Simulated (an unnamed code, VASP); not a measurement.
**Cross-check of MnAs between VASP and the unnamed code**

Wanted: the spread between two codes on one cell, functional and k mesh. The cell comes out of the VASP series on this material, whose earlier steps may have relaxed, scaled or displaced it; both programs get it as it stands.

Calculated with the unnamed code; plane waves, with VASP 6.6.1 beside it; relaxation of cell and atoms at PBEsol with D3(BJ) and relaxation of cell and atoms at r2SCAN.

### Step 1. The starting structure

The structure is hexagonal, space group P6_3/mmc (No. 194). The conventional cell has a = 3.521 Å, b = 3.521 Å, c = 5.282 Å, α = 90.00°, β = 90.00°, γ = 120.00°. As has 6 Mn at 2.42 Å nearest. Nearest to Mn lie 6 As at 2.42 Å and 2 Mn at 2.64 Å. Farther neighbours are not listed.

As a file:

```
As Mn
1.0
     3.52097    0.00000    0.00000
    -1.76048    3.04925    0.00000
     0.00000    0.00000    5.28202
As Mn
2 2
Direct
  0.33333 0.66667 0.25000
  0.66667 0.33333 0.75000
  0.00000 0.00000 0.50000
  0.00000 0.00000 0.00000
```

### Step 2. VASP: relaxation of cell and atoms, PBEsol with D3(BJ)

The relaxed volume is the usual yardstick between codes: its relative difference is about their pressure difference at one cell divided by the bulk modulus.

Lines of VASP's logs that name or quote its potential files are left out.

INCAR

```
SYSTEM = MnAs
PREC = Accurate
ENCUT = 450
EDIFF = 1E-06
NELM = 100
ISMEAR = 1
SIGMA = 0.15
LREAL = .FALSE.
ALGO = Normal
GGA = PS
IVDW = 12
NBANDS = 31
ISPIN = 2
MAGMOM = 0 0 4 4
LASPH = .TRUE.
LMAXMIX = 4
LORBIT = 11
LWAVE = .FALSE.
LCHARG = .FALSE.
KPAR = 8
IBRION = 2
NSW = 50
ISIF = 3
EDIFFG = -0.006
```

POSCAR

```
MnAs
1.0
    3.5209655853      0.0000000000      0.0000000000
   -1.7604827927      3.0492456427      0.0000000000
    0.0000000000      0.0000000000      5.2820214469
As Mn
2 2
Direct
    0.3333333333      0.6666666667      0.2500000000
    0.6666666667      0.3333333333      0.7500000000
    0.0000000000      0.0000000000      0.5000000000
    0.0000000000      0.0000000000      0.0000000000
```

KPOINTS

```
Automatic mesh
0
Gamma
12 12 6
0 0 0
```

PAW data sets: As and Mn_pv (PBE family, release 64).

Launch:

```console
$ mpirun -np 8 vasp_std
```

Numbers of over 12 decimals in the logs are rounded to 6 here.

What it wrote:

```text
[banner, memory and clock lines left out]
running    8 mpi-ranks, on    1 nodes
 distrk:  each k-point on    1 cores,    8 groups
 distr:  one band on    1 cores,    1 groups

 POSCAR found type information on POSCAR AsMn
 POSCAR found :  2 types and       4 ions
|                                                                             |
|           W    W    AA    RRRRR   N    N  II  N    N   GGGG   !!!           |
|           W    W   A  A   R    R  NN   N  II  NN   N  G    G  !!!           |
|           W    W  A    A  R    R  N N  N  II  N N  N  G       !!!           |
|           W WW W  AAAAAA  RRRRR   N  N N  II  N  N N  G  GGG   !            |
|           WW  WW  A    A  R   R   N   NN  II  N   NN  G    G                |
|           W    W  A    A  R    R  N    N  II  N    N   GGGG   !!!           |
|                                                                             |
|     For optimal performance we recommend to set                             |
|       NCORE = 2 up to number-of-cores-per-socket                            |
|     NCORE specifies how many cores store one orbital (NPAR=cpu/NCORE).      |
|     This setting can greatly improve the performance of VASP for DFT.       |
|     The default, NCORE=1 might be grossly inefficient on modern             |
|     multi-core architectures or massively parallel machines. Do your        |
|     Unfortunately you need to use the default for GW and RPA                |
|     calculations (for HF NCORE is supported but not extensively tested      |
|     yet).                                                                   |
|                                                                             |

|                                                                             |
|               ----> ADVICE to this user running VASP <----                  |
|                                                                             |
|     You enforced a specific xc type in the INCAR file but a different       |
|     [... a line on the potential file left out ...]
|     I HOPE YOU KNOW WHAT YOU ARE DOING!                                     |
|                                                                             |

 LDA part: xc-table for (Slater+PW92), standard interpolation
 POSCAR, INCAR and KPOINTS ok, starting setup
 FFT: planning ... GRIDC
 FFT: planning ... GRID_SOFT
 FFT: planning ... GRID
 WAVECAR not read
 entering main loop
       N       E                     dE             d eps       ncg     rms          rms(c)
DAV:   1     0.338339950279E+03    0.33834E+03   -0.17854E+04  9744   0.119E+03
DAV:   2    -0.135075154846E+02   -0.35185E+03   -0.33382E+03  9585   0.362E+02
DAV:   3    -0.324284489796E+02   -0.18921E+02   -0.18571E+02 11094   0.928E+01
DAV:   4    -0.326927474952E+02   -0.26430E+00   -0.26405E+00 10216   0.110E+01
DAV:   5    -0.326960246026E+02   -0.32771E-02   -0.32771E-02 11021   0.128E+00    0.232E+01
DAV:   6    -0.329620781478E+02   -0.26605E+00   -0.19299E+01 10285   0.508E+01    0.176E+01
DAV:   7    -0.305891685216E+02    0.23729E+01   -0.96231E+00 10383   0.352E+01    0.615E+00
DAV:   8    -0.305048447123E+02    0.84324E-01   -0.42903E-01 10411   0.473E+00    0.234E+00
DAV:   9    -0.304911115357E+02    0.13733E-01   -0.40582E-02 10866   0.179E+00    0.799E-01
DAV:  10    -0.304905012899E+02    0.61025E-03   -0.38755E-03 10103   0.482E-01    0.293E-01
DAV:  11    -0.304908076578E+02   -0.30637E-03   -0.43544E-04 10628   0.126E-01    0.116E-01
DAV:  12    -0.304908294115E+02   -0.21754E-04   -0.14957E-04 10103   0.805E-02    0.521E-02
DAV:  13    -0.304908391903E+02   -0.97789E-05   -0.34502E-05 10773   0.449E-02    0.211E-02
DAV:  14    -0.304908401858E+02   -0.99550E-06   -0.21337E-06  8123   0.129E-02
   1 F= -.32098453E+02 E0= -.32098275E+02  d E =-.320985E+02  mag=     4.4633
[... from here on, the cycles between the ionic steps are left out ...]
   2 F= -.32098741E+02 E0= -.32098529E+02  d E =-.288125E-03  mag=     4.4140
   3 F= -.32098741E+02 E0= -.32098530E+02  d E =-.288443E-03  mag=     4.4142
   4 F= -.32098721E+02 E0= -.32098511E+02  d E =0.199707E-04  mag=     4.3936
   5 F= -.32098736E+02 E0= -.32098524E+02  d E =0.507583E-05  mag=     4.4006
   6 F= -.32098740E+02 E0= -.32098528E+02  d E =0.111800E-05  mag=     4.4040
   7 F= -.32098743E+02 E0= -.32098530E+02  d E =-.161113E-05  mag=     4.4091
   8 F= -.32098763E+02 E0= -.32098553E+02  d E =-.200350E-04  mag=     4.4105
 trial-energy change:   -0.000020  1 .order   -0.000020   -0.000025   -0.000016
 step:   2.2328(harm=  2.2328)  dis= 0.00000  next Energy=   -32.098776 (dE=-0.329E-04)
 bond charge predicted
       N       E                     dE             d eps       ncg     rms          rms(c)
DAV:   1    -0.304855701112E+02   -0.71528E-03   -0.67166E-03 10992   0.557E-01    0.132E-01
DAV:   2    -0.304853824828E+02    0.18763E-03   -0.46333E-04 10140   0.231E-01    0.752E-02
DAV:   3    -0.304853362922E+02    0.46191E-04   -0.15671E-04 10412   0.148E-01    0.538E-02
DAV:   4    -0.304853108195E+02    0.25473E-04   -0.52283E-05 10390   0.692E-02    0.136E-02
DAV:   5    -0.304853108517E+02   -0.32205E-07   -0.29783E-06  8412   0.117E-02
   9 F= -.32098768E+02 E0= -.32098562E+02  d E =-.251777E-04  mag=     4.4130
 curvature:  -1.29 expect dE=-0.146E-04 dE for cont linesearch -0.330E-06
 trial: gam= 0.69517 g(F)=  0.810E-48 g(S)=  0.113E-04 ort =-0.295E-05 (trialstep = 0.113E+01)
 search vector abs. value=  0.237E-04
 reached required accuracy - stopping structural energy minimisation
```

OUTCAR, selected parts (step 2):

```text
ion  position               nearest neighbor table
   1  0.333  0.667  0.250-   3 2.42   4 2.42   3 2.42   4 2.42   3 2.42   4 2.42
   2  0.667  0.333  0.750-   3 2.42   4 2.42   3 2.42   4 2.42   3 2.42   4 2.42
   3  0.000  0.000  0.500-   1 2.42   2 2.42   2 2.42   1 2.42   2 2.42   1 2.42   4 2.64   4 2.64

  LATTYP: Found a hexagonal cell.
 ALAT       =     3.5209655853
 C/A-ratio  =     1.5001627590

 Subroutine GETGRP returns: Found 24 space group operations
 (whereof 12 operations were pure point group operations)

The static configuration has the point symmetry D_3d.
 The point group associated with its full space group is D_6h.

 Found     76 irreducible k-points:

   k-points           NKPTS =     76   k-points in BZ     NKDIM =     76   number of bands    NBANDS=     31

   dimension x,y,z NGX =    24 NGY =   24 NGZ =   40
   dimension x,y,z NGXF=    48 NGYF=   48 NGZF=   80

   ENCUT  =  450.0 eV  33.07 Ry    5.75 a.u.   6.09  6.09  9.14*2*pi/ulx,y,z

   NELECT =      36.0000    total number of electrons

 k-points in reciprocal lattice and weights: Automatic mesh
   0.00000000  0.00000000  0.00000000       0.001
   0.08333333  0.00000000  0.00000000       0.007
   0.16666667  0.00000000  0.00000000       0.007
   0.25000000  0.00000000  0.00000000       0.007
   0.33333333  0.00000000  0.00000000       0.007
   0.41666667  0.00000000  0.00000000       0.007
   0.50000000  0.00000000  0.00000000       0.003
   0.08333333  0.08333333  0.00000000       0.007
   0.16666667  0.08333333  0.00000000       0.014
[...]
0.33333333  0.25000000  0.50000000       0.014
   0.33333333  0.33333333  0.50000000       0.002

 Edisp (eV)   -1.61391

 average (electrostatic) potential at core
       1 -46.1087       2 -46.1087       3 -65.9035       4 -65.9035

 E-fermi :   8.6486

 spin component 1
 k-point     1 :       0.0000    0.0000    0.0000
  band No.  band energies     occupation
    ...
     14       5.8510      1.00000
     15       6.2472      1.00000
     16       6.2472      1.00000
     17       7.4810      1.00000
     18       7.4810      1.00000
     19       9.3006     -0.00000
     20       9.5313     -0.00000
     21       9.5313     -0.00000
     22      10.8593     -0.00000
     23      12.7022      0.00000
    ...

 k-point     2 :       0.0833    0.0000    0.0000
  band No.  band energies     occupation
    ...
     14       5.7894      1.00000
     15       6.1202      1.00000
     16       6.2919      1.00000
     17       7.4349      1.00000
     18       7.4772      1.00000
     19       9.0533     -0.00046
     20       9.2720     -0.00000
     21       9.4088     -0.00000
     22      11.0325     -0.00000
     23      11.7723      0.00000
    ...

 k-point     3 :       0.1667    0.0000    0.0000
  band No.  band energies     occupation
    ...
     15       5.7996      1.00000
     16       6.4182      1.00000
     17       7.3402      1.00000
     18       7.4672      1.00000
     19       8.1974      1.00009
     20       9.0245     -0.00113
     21       9.1745     -0.00000
     22      10.9379     -0.00000
     23      11.3833     -0.00000
     24      12.5768      0.00000
    ...

 k-point     4 :       0.2500    0.0000    0.0000
  band No.  band energies     occupation
    ...
     16       6.6013      1.00000
     17       7.2457      1.00000
     18       7.4541      1.00000
     19       7.6030      1.00000
     20       8.4367      1.03131
     21       8.9603     -0.00616
     22      10.1775     -0.00000
     23      11.5334     -0.00000
     24      12.7057      0.00000
     25      14.1472      0.00000
    ...

 k-point     5 :       0.3333    0.0000    0.0000
  band No.  band energies     occupation
    ...
     17       7.1675      1.00000
     18       7.2743      1.00000
     19       7.4423      1.00000
     20       7.7762      1.00000
     21       8.5496      0.94506
     22       9.6230     -0.00000
     23      11.2861     -0.00000
     24      12.9008      0.00000
     25      14.0656      0.00000
     26      15.3291      0.00000
    ...

 k-point     6 :       0.4167    0.0000    0.0000
  band No.  band energies     occupation
    ...
     17       7.0735      1.00000
     18       7.1121      1.00000
     19       7.1498      1.00000
     20       7.4358      1.00000
     21       7.9857      1.00000
     22       9.3488     -0.00000
     23      10.9753     -0.00000
     24      13.0538      0.00000
     25      14.0767      0.00000
     26      14.6520      0.00000
    ...

 Edisp (eV)   -1.61346

  Total      -0.01810    -0.01810    -0.01687     0.00000     0.00000     0.00000
  in kB      -0.51322    -0.51322    -0.47839     0.00000     0.00000     0.00000
  external pressure =       -0.50 kB  Pullay stress =        0.00 kB

  energy-cutoff  :      450.00
  volume of cell :       56.51
      direct lattice vectors                 reciprocal lattice vectors
     3.514112901  0.000000000 -0.000000000     0.284566839  0.164294741  0.000000000
    -1.757056450  3.043311044  0.000000000    -0.000000000  0.328589482 -0.000000000
    -0.000000000  0.000000000  5.283830220     0.000000000 -0.000000000  0.189256649

 POSITION                                       TOTAL-FORCE (eV/Angst)
 -----------------------------------------------------------------------------------
     -0.00000      2.02887      1.32096         0.000000      0.000000      0.000000
      1.75706      1.01444      3.96287        -0.000000     -0.000000      0.000000
     -0.00000      0.00000      2.64192         0.000000     -0.000000      0.000000
      0.00000      0.00000      0.00000         0.000000      0.000000      0.000000
 -----------------------------------------------------------------------------------
    total drift:                               -0.000000      0.000000     -0.000000

  FREE ENERGIE OF THE ION-ELECTRON SYSTEM (eV)
  ---------------------------------------------------
  free  energy   TOTEN  =       -32.0987681145 eV

  energy  without entropy=      -32.0981512438  energy(sigma->0) =      -32.09856249

 reached required accuracy - stopping structural energy minimisation

 total charge
# of ion       s       p       d       tot
------------------------------------------
    1        1.208   1.584   0.091   2.883
    2        1.208   1.584   0.091   2.883
    3        0.323   6.329   5.250  11.902
    4        0.323   6.329   5.250  11.902
--------------------------------------------------
tot          3.063  15.826  10.681  29.570

 magnetization (x)
# of ion       s       p       d       tot
------------------------------------------
    1       -0.006  -0.083   0.006  -0.083
    2       -0.006  -0.083   0.006  -0.083
    3        0.024   0.022   2.206   2.252
    4        0.024   0.022   2.206   2.252
--------------------------------------------------
tot          0.038  -0.123   4.423   4.338

[... 6 further parts left out ...]
```

The magnetic state follows from one typed start and may not be the lowest.

(Part 1 of 2 ends here.)

[Lines on the potential files, build, host, timing and source positions are cut from VASP's logs without a mark.]

[Logs are printed without paths, hosts, clocks, repeated set-up lines and the standing remarks that a program may print on its own settings, such as how far it seeks lower states.]

[Hosts, paths, dates, database ids (printed as entryN), source tags and the programs' standing remarks are cut or masked in the printed files.]
